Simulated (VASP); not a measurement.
# TiO2 (P3_121) in VASP: a series of runs

TiO2 is run at these levels: LDA; tasks: single point.

Program: VASP 6.6.1. These are calculated values, not measurements. Logs are shortened: lines on timing, memory, paths and dates and some standing lists are left out, and cuts for length are marked.

## (1) The cell of the first run

Symmetry: P3_121, No. 152, trigonal system. The conventional cell has a = 5.291 Å, b = 5.291 Å, c = 6.041 Å, α = 90.00°, β = 90.00°, γ = 120.00°. Within 2.4 Å of Ti (site symmetry 2) lie 4 O at 1.79 to 1.80 Å. Within 2.4 Å of O (site symmetry 1) lie 2 Ti at 1.79 to 1.80 Å.

## (2) Single point, LDA (uniaxial z strain -1.5%)

Contents of INCAR:

```
PREC     = Accurate       # precision mode
ENCUT    = 520            # plane-wave cutoff, eV
EDIFF    = 1E-6           # SCF threshold, eV
ISMEAR   = 0              # smearing method
SIGMA    = 0.01           # smearing width, eV
LREAL    = F              # projectors in reciprocal space
LASPH    = T              # aspherical terms in the spheres
NELM     = 60             # most SCF steps
ALGO     = Normal         # electronic algorithm
ISIF     = 2              # what is computed and relaxed
LWAVE    = F              # write WAVECAR
LCHARG   = T              # write CHGCAR
GGA      = CA             # functional
LVHAR    = T            
NBANDS   = 46             # bands
KPAR     = 4
```

Contents of KPOINTS:

```
Automatic mesh
0
Gamma
  6 6 2
```

Contents of POSCAR:

```
TiO2
1.0
    5.2910000000      0.0000000000      0.0000000000
   -2.6455000000      4.5821404114      0.0000000000
    0.0000000000      0.0000000000      6.0410050000
Ti O
3 6
Direct
    0.4551051649      0.0000000000      0.3333333333
    0.0000000000      0.4551051649      0.6666666667
    0.5448948351      0.5448948351      0.0000000000
    0.4109196969      0.2920784421      0.2277079581
    0.7079215579      0.1188412548      0.5610412915
    0.8811587452      0.5890803031      0.8943746248
    0.2920784421      0.4109196969      0.7722920419
    0.1188412548      0.7079215579      0.4389587085
    0.5890803031      0.8811587452      0.1056253752
```

Potentials or basis: VASP PAW LDA potentials, release 64 (Ti_sv, O).

On the command line:

```sh
> cat potpaw_LDA.64/Ti_sv/POTCAR potpaw_LDA.64/O/POTCAR > POTCAR
> mpirun -np 4 vasp_std > vasp.out
```

OUTCAR:

```text
PREC = Accurate
   ENCUT = 520
   EDIFF = 1E-6
   ISMEAR = 0
   LREAL = F
   LASPH = T
   NELM = 60
   ISIF = 2
   GGA = CA

 ion  position               nearest neighbor table
   1  0.455  0.000  0.333-   4 1.79   8 1.79   9 1.80   5 1.80
   2  0.000  0.455  0.667-   5 1.79   7 1.79   6 1.80   8 1.80
   3  0.545  0.545  0.000-   9 1.79   6 1.79   4 1.80   7 1.80
   4  0.411  0.292  0.228-   1 1.79   3 1.80
   5  0.708  0.119  0.561-   2 1.79   1 1.80
   6  0.881  0.589  0.894-   3 1.79   2 1.80
   7  0.292  0.411  0.772-   2 1.79   3 1.80
   8  0.119  0.708  0.439-   1 1.79   2 1.80
   9  0.589  0.881  0.106-   3 1.79   1 1.80

  LATTYP: Found a hexagonal cell.
 ALAT       =     5.2910000000
 C/A-ratio  =     1.1417510868

  Lattice vectors:

 A1 = (   5.2910000000,   0.0000000000,   0.0000000000)
 A2 = (  -2.6455000000,   4.5821404114,   0.0000000000)
 A3 = (   0.0000000000,   0.0000000000,   6.0410050000)

Analysis of symmetry for initial positions (statically):
=====================================================================
 Subroutine PRICEL returns:
 Original cell was already a primitive cell.

 Routine SETGRP: Setting up the symmetry group for a
 hexagonal supercell.

 Subroutine GETGRP returns: Found  6 space group operations
 (whereof  2 operations were pure point group operations)
 out of a pool of 24 trial point group operations.

The static configuration has the point symmetry C_2 .
 The point group associated with its full space group is D_3 .

Analysis of symmetry for dynamics (positions and initial velocities):
=====================================================================
 Subroutine PRICEL returns:
 Original cell was already a primitive cell.

 Routine SETGRP: Setting up the symmetry group for a
 hexagonal supercell.

 Subroutine GETGRP returns: Found  6 space group operations
 (whereof  2 operations were pure point group operations)
 out of a pool of 24 trial point group operations.

The dynamic configuration has the point symmetry C_2 .
 The point group associated with its full space group is D_3 .

 Subroutine INISYM returns: Found  6 space group operations
 (whereof  2 operations are pure point group operations),
 and found     1 'primitive' translations

----------------------------------------------------------------------------------------

                                     Primitive cell

  volume of cell :     146.4588

  direct lattice vectors                    reciprocal lattice vectors
     5.291000000  0.000000000  0.000000000     0.189000189  0.109119310  0.000000000
    -2.645500000  4.582140411  0.000000000     0.000000000  0.218238620  0.000000000
     0.000000000  0.000000000  6.041005000     0.000000000  0.000000000  0.165535370

  length of vectors
     5.291000000  5.291000000  6.041005000     0.218238620  0.218238620  0.165535370

  position of ions in fractional coordinates (direct lattice)
     0.455105165  0.000000000  0.333333333
     0.000000000  0.455105165  0.666666667
     0.544894835  0.544894835  0.000000000
     0.410919697  0.292078442  0.227707958
     0.707921558  0.118841255  0.561041291
     0.881158745  0.589080303  0.894374625
     0.292078442  0.410919697  0.772292042
     0.118841255  0.707921558  0.438958709
     0.589080303  0.881158745  0.105625375

  ion indices of the primitive-cell ions
   primitive index   ion index
                 1           1
                 2           2
                 3           3
                 4           4
                 5           5
                 6           6
                 7           7
                 8           8
                 9           9

----------------------------------------------------------------------------------------

 KPOINTS: Automatic mesh

Automatic generation of k-mesh.
 Grid dimensions read from file:
 generate k-points for:    6    6    2

 Generating k-lattice:

  Cartesian coordinates                     Fractional coordinates (reciprocal lattice)
     0.031500032  0.018186552  0.000000000     0.166666667  0.000000000  0.000000000
     0.000000000  0.036373103  0.000000000     0.000000000  0.166666667  0.000000000
     0.000000000  0.000000000  0.082767685     0.000000000  0.000000000  0.500000000

  Length of vectors
     0.036373103  0.036373103  0.082767685

  Shift w.r.t. Gamma in fractional coordinates (k-lattice)
     0.000000000  0.000000000  0.000000000

 Subroutine IBZKPT returns following result:
 ===========================================

 Found     14 irreducible k-points:

 Following reciprocal coordinates:
            Coordinates               Weight
  0.000000  0.000000  0.000000      1.000000
  0.166667  0.000000  0.000000      6.000000
  0.333333  0.000000  0.000000      6.000000
  0.500000  0.000000  0.000000      3.000000
  0.166667  0.166667  0.000000      6.000000
  0.333333  0.166667  0.000000     12.000000
  0.333333  0.333333  0.000000      2.000000
  0.000000  0.000000  0.500000      1.000000
  0.166667  0.000000  0.500000      6.000000
  0.333333  0.000000  0.500000      6.000000
  0.500000  0.000000  0.500000      3.000000
  0.166667  0.166667  0.500000      6.000000
  0.333333  0.166667  0.500000     12.000000
  0.333333  0.333333  0.500000      2.000000
   k-points           NKPTS =     14   k-points in BZ     NKDIM =     14   number of bands    NBANDS=     46
   number of dos      NEDOS =    301   number of ions     NIONS =      9
   total plane-waves  NPLWV =  76800
   dimension x,y,z NGX =    40 NGY =   40 NGZ =   48
   dimension x,y,z NGXF=    80 NGYF=   80 NGZF=   96
   ions per type =               3   6
   NGX,Y,Z   is equivalent  to a cutoff of  12.57, 12.57, 13.21 a.u.
   NGXF,Y,Z  is equivalent  to a cutoff of  25.14, 25.14, 26.42 a.u.
 SYSTEM =  unknown system
   PREC   = accura    normal or accurate (medium, high low for compatibility)
   ISTART =      0    job   : 0-new  1-cont  2-samecut
   ICHARG =      2    charge: 1-file 2-atom 10-const
   ISPIN  =      1    spin polarized calculation?
   LNONCOLLINEAR =      F non collinear calculations
   LSORBIT =      F    spin-orbit coupling
   LASPH  =      T    aspherical Exc in radial PAW
   ENCUT  =  520.0 eV  38.22 Ry    6.18 a.u.   9.84  9.84 11.23*2*pi/ulx,y,z
   NELM   =     60;   NELMIN=  2; NELMDL= -5     # of ELM steps
   EDIFF  = 0.1E-05   stopping-criterion for ELM
   LREAL  =      F    real-space projection
   EDIFFG = 0.1E-04   stopping-criterion for IOM
   NSW    =      0    number of steps for IOM
   IBRION =     -1    ionic relax: 0-MD 1-quasi-New 2-CG
   NFREE  =      0    steps in history (QN), initial steepest desc. (CG)
   ISIF   =      2    stress and relaxation
   ISYM   =      2    0-nonsym 1-usesym 2-fastsym
   POTIM  = 0.5000    time-step for ionic-motion
   TEBEG  =    0.0;   TEEND  =   0.0 temperature during run
   PSTRESS=    0.0 pullay stress
   NELECT =      72.0000    total number of electrons
   NUPDOWN=      -1.0000    fix difference up-down
   EMIN   =  10.00;   EMAX   =-10.00  energy-range for DOS
   EFERMI =   0.00;   METHOD = LEGACY
   ISMEAR =     0;   SIGMA  =   0.01  broadening in eV -4-tet -1-fermi 0-gaus
   EFERMI_NEDOS =   21; number of points for ismear=-14 and -15
   IALGO  =     38    algorithm
   IMIX   =      4    mixing-type and parameters
     AMIX     =   0.40;   BMIX     =  1.00
     AMIX_MAG =   1.60;   BMIX_MAG =  1.00
  volume/ion in A,a.u.               =      16.27       109.82
  Fermi-wavevector in a.u.,A,eV,Ry     =   1.292054  2.441627 22.713602  1.669403
  Thomas-Fermi vector in A             =   2.423785
   LORBIT       =      0    0 simple, 1 ext, 2 COOP (PROOUT), +10 PAW based schemes
   GGA     = CA    functional components
   LHFCALC =     F    Hartree Fock is set to
   AEXX    =    0.0000 exact exchange contribution
   IVDW    =     0    specifies the selected vdW correction
   LEPSILON=     F    determine dielectric tensor
   LRPA    =     F    only Hartree local field effects (RPA)
 non-spin polarized calculation
 Gauss-broadening in eV      SIGMA  =   0.01
  energy-cutoff  :      520.00
  volume of cell :      146.46
 maximum number of plane-waves:      3956
 NGX is ok and might be reduce to    40
   NGX = 19   NGY = 19   NGZ = 23

 number of electron      72.0000006 magnetization

 Free energy of the ion-electron system (eV)
  ---------------------------------------------------
  ext. energy  EPLUGINS =         0.00000000
  ---------------------------------------------------
  free energy    TOTEN  =       -86.27854142 eV

  energy without entropy =      -86.27854142  energy(sigma->0) =      -86.27854142

 E-fermi :  -0.4418     XC(G=0):  -9.2386

 val. band max:       -0.6417890030   @ k =   0.5000   0.0000   0.0000
 cond. band min:       2.9836613099   @ k =   0.0000   0.0000   0.5000
 fundamental gap:      3.6254503130
 Fermi energy:        -0.4417849363

 k-point     1 :       0.0000    0.0000    0.0000
  band No.  band energies     occupation
      1     -55.0544      2.00000
      2     -55.0343      2.00000
      3     -55.0343      2.00000
      4     -31.9514      2.00000
      5     -31.9202      2.00000
      6     -31.9202      2.00000
[... 38 lines left out ...]
     45       4.9052      0.00000
     46       5.5975      0.00000

 k-point     2 :       0.1667    0.0000    0.0000
  band No.  band energies     occupation
      1     -55.0532      2.00000
      2     -55.0355      2.00000
      3     -55.0343      2.00000
      4     -31.9540      2.00000
      5     -31.9282      2.00000
      6     -31.9242      2.00000
[... 38 lines left out ...]
     45       5.2228      0.00000
     46       5.5718      0.00000

 k-point     3 :       0.3333    0.0000    0.0000
  band No.  band energies     occupation
      1     -55.0502      2.00000
      2     -55.0386      2.00000
      3     -55.0343      2.00000
      4     -31.9583      2.00000
      5     -31.9405      2.00000
      6     -31.9275      2.00000
[... 528 lines left out ...]
     45       5.3550      0.00000
     46       5.8018      0.00000

 k-point    14 :       0.3333    0.3333    0.5000
  band No.  band energies     occupation
      1     -55.0477      2.00000
      2     -55.0377      2.00000
      3     -55.0377      2.00000
      4     -31.9613      2.00000
      5     -31.9391      2.00000
      6     -31.9391      2.00000
[... 38 lines left out ...]
     45       5.1691      0.00000
     46       5.8146      0.00000

------------------------ aborting loop because EDIFF is reached ----------------------------------------

  FORCE on cell =-STRESS in cart. coord.  units (eV):
  Direction    XX          YY          ZZ          XY          YZ          ZX
  --------------------------------------------------------------------------------------
  -------------------------------------------------------------------------------------
  Total        1.5524487      1.5524487      0.0024046      0.0000000      0.0000000      0.0000000
  in kB       16.9829254     16.9829254      0.0263054      0.0000000      0.0000000      0.0000000
  external PRESSURE =      11.3307188 kB  Pullay stress =       0.0000000 kB

 VOLUME and BASIS-vectors are now :
 -----------------------------------------------------------------------------
  energy-cutoff  :      520.00
  volume of cell :      146.46
      direct lattice vectors                 reciprocal lattice vectors
     5.291000000  0.000000000  0.000000000     0.189000189  0.109119310  0.000000000
    -2.645500000  4.582140411  0.000000000     0.000000000  0.218238620  0.000000000
     0.000000000  0.000000000  6.041005000     0.000000000  0.000000000  0.165535370

 POSITION                                       TOTAL-FORCE (eV/Angst)
 -----------------------------------------------------------------------------------
      2.40796      0.00000      2.01367        -0.001059      0.000000     -0.000000
     -1.20398      2.08536      4.02734         0.000530     -0.000917      0.000000
      1.44152      2.49678      0.00000         0.000530      0.000917      0.000000
      1.40148      1.33834      1.37558        -0.074504      0.020613      0.048531
      3.43122      0.54455      3.38925         0.019401     -0.074829      0.048531
      3.10380      2.69925      5.40292         0.055103      0.054216      0.048531
      0.45830      1.88289      4.66542         0.055103     -0.054216     -0.048531
     -1.24402      3.24380      2.65175        -0.074504     -0.020613     -0.048531
      0.78572      4.03759      0.63808         0.019401      0.074829     -0.048531
 -----------------------------------------------------------------------------------
    total drift:                                0.000002      0.000002      0.000000

  FREE ENERGIE OF THE ION-ELECTRON SYSTEM (eV)
  ---------------------------------------------------
  free  energy   TOTEN  =       -86.2785414180 eV

  energy  without entropy=      -86.2785414180  energy(sigma->0) =      -86.27854142
```

Run time: 30 s. Hardware: 4 MPI ranks of AMD EPYC 7R13 (Zen 3), shared host; peak memory 0.22 GiB.

What came out:

```yaml
Free_energy: -86.2785 eV
Pressure: 1.1 GPa
Largest_force: 0.091 eV/Å
Band_gap_on_the_k_mesh: 3.63 eV (least direct gap 3.70 eV)
```

Forces in eV/Å, atoms in the order of the input:
```
Ti  -0.001  0.000  0.000
Ti   0.001 -0.001  0.000
Ti   0.001  0.001  0.000
O   -0.075  0.021  0.049
O    0.019 -0.075  0.049
O    0.055  0.054  0.049
O    0.055 -0.054 -0.049
O   -0.075 -0.021 -0.049
O    0.019  0.075 -0.049
```

Stress tensor (GPa, compression positive):
```
1.70 0.00 0.00
0.00 1.70 0.00
0.00 0.00 0.00
```

Levels at points of the mesh, in eV from the valence-band top:
```csv
k point,band 34,band 35,band 36,band 37,band 38,band 39
"(0.00, 0.00, 0.00)",-0.42,-0.30,-0.30,3.84,4.29,4.29
"(0.50, 0.00, 0.00)",-0.73,-0.27,0.00,3.92,3.94,4.26
"(0.00, 0.00, 0.50)",-0.09,-0.09,-0.08,3.63,4.13,4.13
"(0.50, 0.00, 0.50)",-0.44,-0.28,-0.25,4.27,4.42,4.48
```

Caveat: the k points lie up to 0.52 Å⁻¹ apart; the cell differs from its parent crystal (uniaxial z strain -1.5%). A k mesh can miss the band edges.

[end of part 1 of 2]
